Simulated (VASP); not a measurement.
## ZnPd: single point with PBEsol

ZnPd:

```
Zn Pd
1.0
     2.93856    0.00000    0.00000
     0.00000    2.83157    0.00000
     0.00000    0.00000    3.34123
Zn Pd
1 1
Cartesian
  1.4693 1.4158 1.6706
  0.0000 0.0000 0.0000
```

The cell comes from a database or a generator and needn't be the stable form of this composition.

The cell isn't the ideal one: uniaxial strain along a, b, c and atoms relaxed: +3.0 %.

| Quantity | Value |
| --- | --- |
| Program | VASP 6.6.1 |
| Task | single point |
| Functional | PBEsol |
| Potentials or basis | VASP PAW PBE potentials, release 64 (Zn, Pd) |
| Cutoff | 520 eV |
| k mesh | 14 × 14 × 12 |
| Occupations | gaussian, width 0.1 eV |
| Spin | no spin polarisation |

```
Pressure               : -2.0 GPa
Band gap on the k mesh : none (metal or under the smearing width)
```

Stress tensor (GPa, compression positive):
```
-4.88  0.00  0.00
 0.00  0.37  0.00
 0.00  0.00 -1.54
```

Levels at points of the mesh, in eV from the Fermi level:
```csv
k point,band 8,band 9,band 10,band 11,band 12,band 13,band 14,band 15
"(0.00, 0.00, 0.00)",-3.78,-2.02,-1.88,-1.63,3.69,7.52,8.84,10.47
"(0.50, 0.00, 0.00)",-4.17,-3.87,-2.73,-2.00,0.15,10.24,10.89,10.90
"(0.00, 0.50, 0.00)",-3.98,-3.90,-3.06,-2.15,0.65,10.54,11.20,11.26
"(0.50, 0.50, 0.00)",-2.68,-2.56,-0.88,-0.55,-0.37,4.64,5.74,10.22
"(0.00, 0.00, 0.50)",-4.49,-2.93,-2.64,-1.70,-1.47,12.48,12.60,13.71
"(0.50, 0.00, 0.50)",-2.23,-2.01,-1.70,-1.59,-1.25,3.33,3.96,14.06
"(0.00, 0.50, 0.50)",-2.46,-2.13,-1.53,-1.44,-0.90,3.64,4.53,13.07
"(0.50, 0.50, 0.50)",-4.88,-1.60,-0.85,2.92,5.54,5.57,5.73,6.11
```

Wall time 94 s on 1 thread of Intel(R) Xeon(R) Platinum 8488C (Sapphire Rapids), with other jobs on the host, peak memory 0.33 GiB.

Caveat: the PAW data sets were made with another functional, which shifts forces and pressure a little.
